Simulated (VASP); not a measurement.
# MgO: relaxation of the cell

MgO, Fm-3m (no. 225), 2 atoms in the cell. PBE; PAW potentials Mg, O (PBE set).

## Input

INCAR.step1:
```
SYSTEM = MgO
PREC = Accurate ; ENCUT = 720
EDIFF = 1E-8 ; ISMEAR = 0
SIGMA = 0.02 ; LREAL = .FALSE.
LASPH = .TRUE. ; ALGO = Normal
NELM = 120 ; LWAVE = .FALSE.
LCHARG = .FALSE. ; GGA = PE
IBRION = 2 ; ISIF = 3
NSW = 60 ; EDIFFG = -0.005
KPAR = 2
```

INCAR.step2, as INCAR.step1 but for:
```
- IBRION = 2
- EDIFFG = -0.005
+ IBRION = 1
+ EDIFFG = -0.001
```

KPOINTS:
```
k-points
0
Gamma
  12 12 12
```

POSCAR.step1:
```
MgO
1.0
    0.0000000000      2.0970013927      2.0970013927
    2.0970013927      0.0000000000      2.0970013927
    2.0970013927      2.0970013927      0.0000000000
Mg O
1 1
Direct
    0.0000000000      0.0000000000      0.0000000000
    0.5000000000      0.5000000000      0.5000000000
```

Commands (each step's output is kept before the next begins):
```
cat potpaw_PBE.64/Mg/POTCAR potpaw_PBE.64/O/POTCAR > POTCAR
cp INCAR.step1 INCAR
cp POSCAR.step1 POSCAR
mpirun -np 2 vasp_std > vasp.out
cp CONTCAR POSCAR
cp INCAR.step2 INCAR
mpirun -np 2 vasp_std > vasp.out
```

## Result

- Volume (A^3): 19.121
- Pressure left (GPa): -0.01
- Ionic steps: 5
- SCF steps in all: 49

Ionic steps (each pass sets up its plane waves anew for its first cell):

| Pass | Step | Energy (eV) | Volume (A^3/atom) | Pressure (GPa) | SCF steps |
|---|---|---|---|---|---|
| 1 | 1 | -11.90526 | 9.2214 | 5.93 | 14 |
| 1 | 2 | -11.91574 | 9.6844 | -1.97 | 9 |
| 1 | 3 | -11.91732 | 9.5571 | 0.01 | 7 |
| 2 | 4 | -11.91873 | 9.5571 | 0.04 | 14 |
| 2 | 5 | -11.91873 | 9.5606 | -0.01 | 5 |

The volume after each pass is 9.5572, 9.5606 A^3/atom.

VASP 6.6.1 took 20 s on 2 cores (Intel Xeon 6975P-C (Granite Rapids)), a shared host.
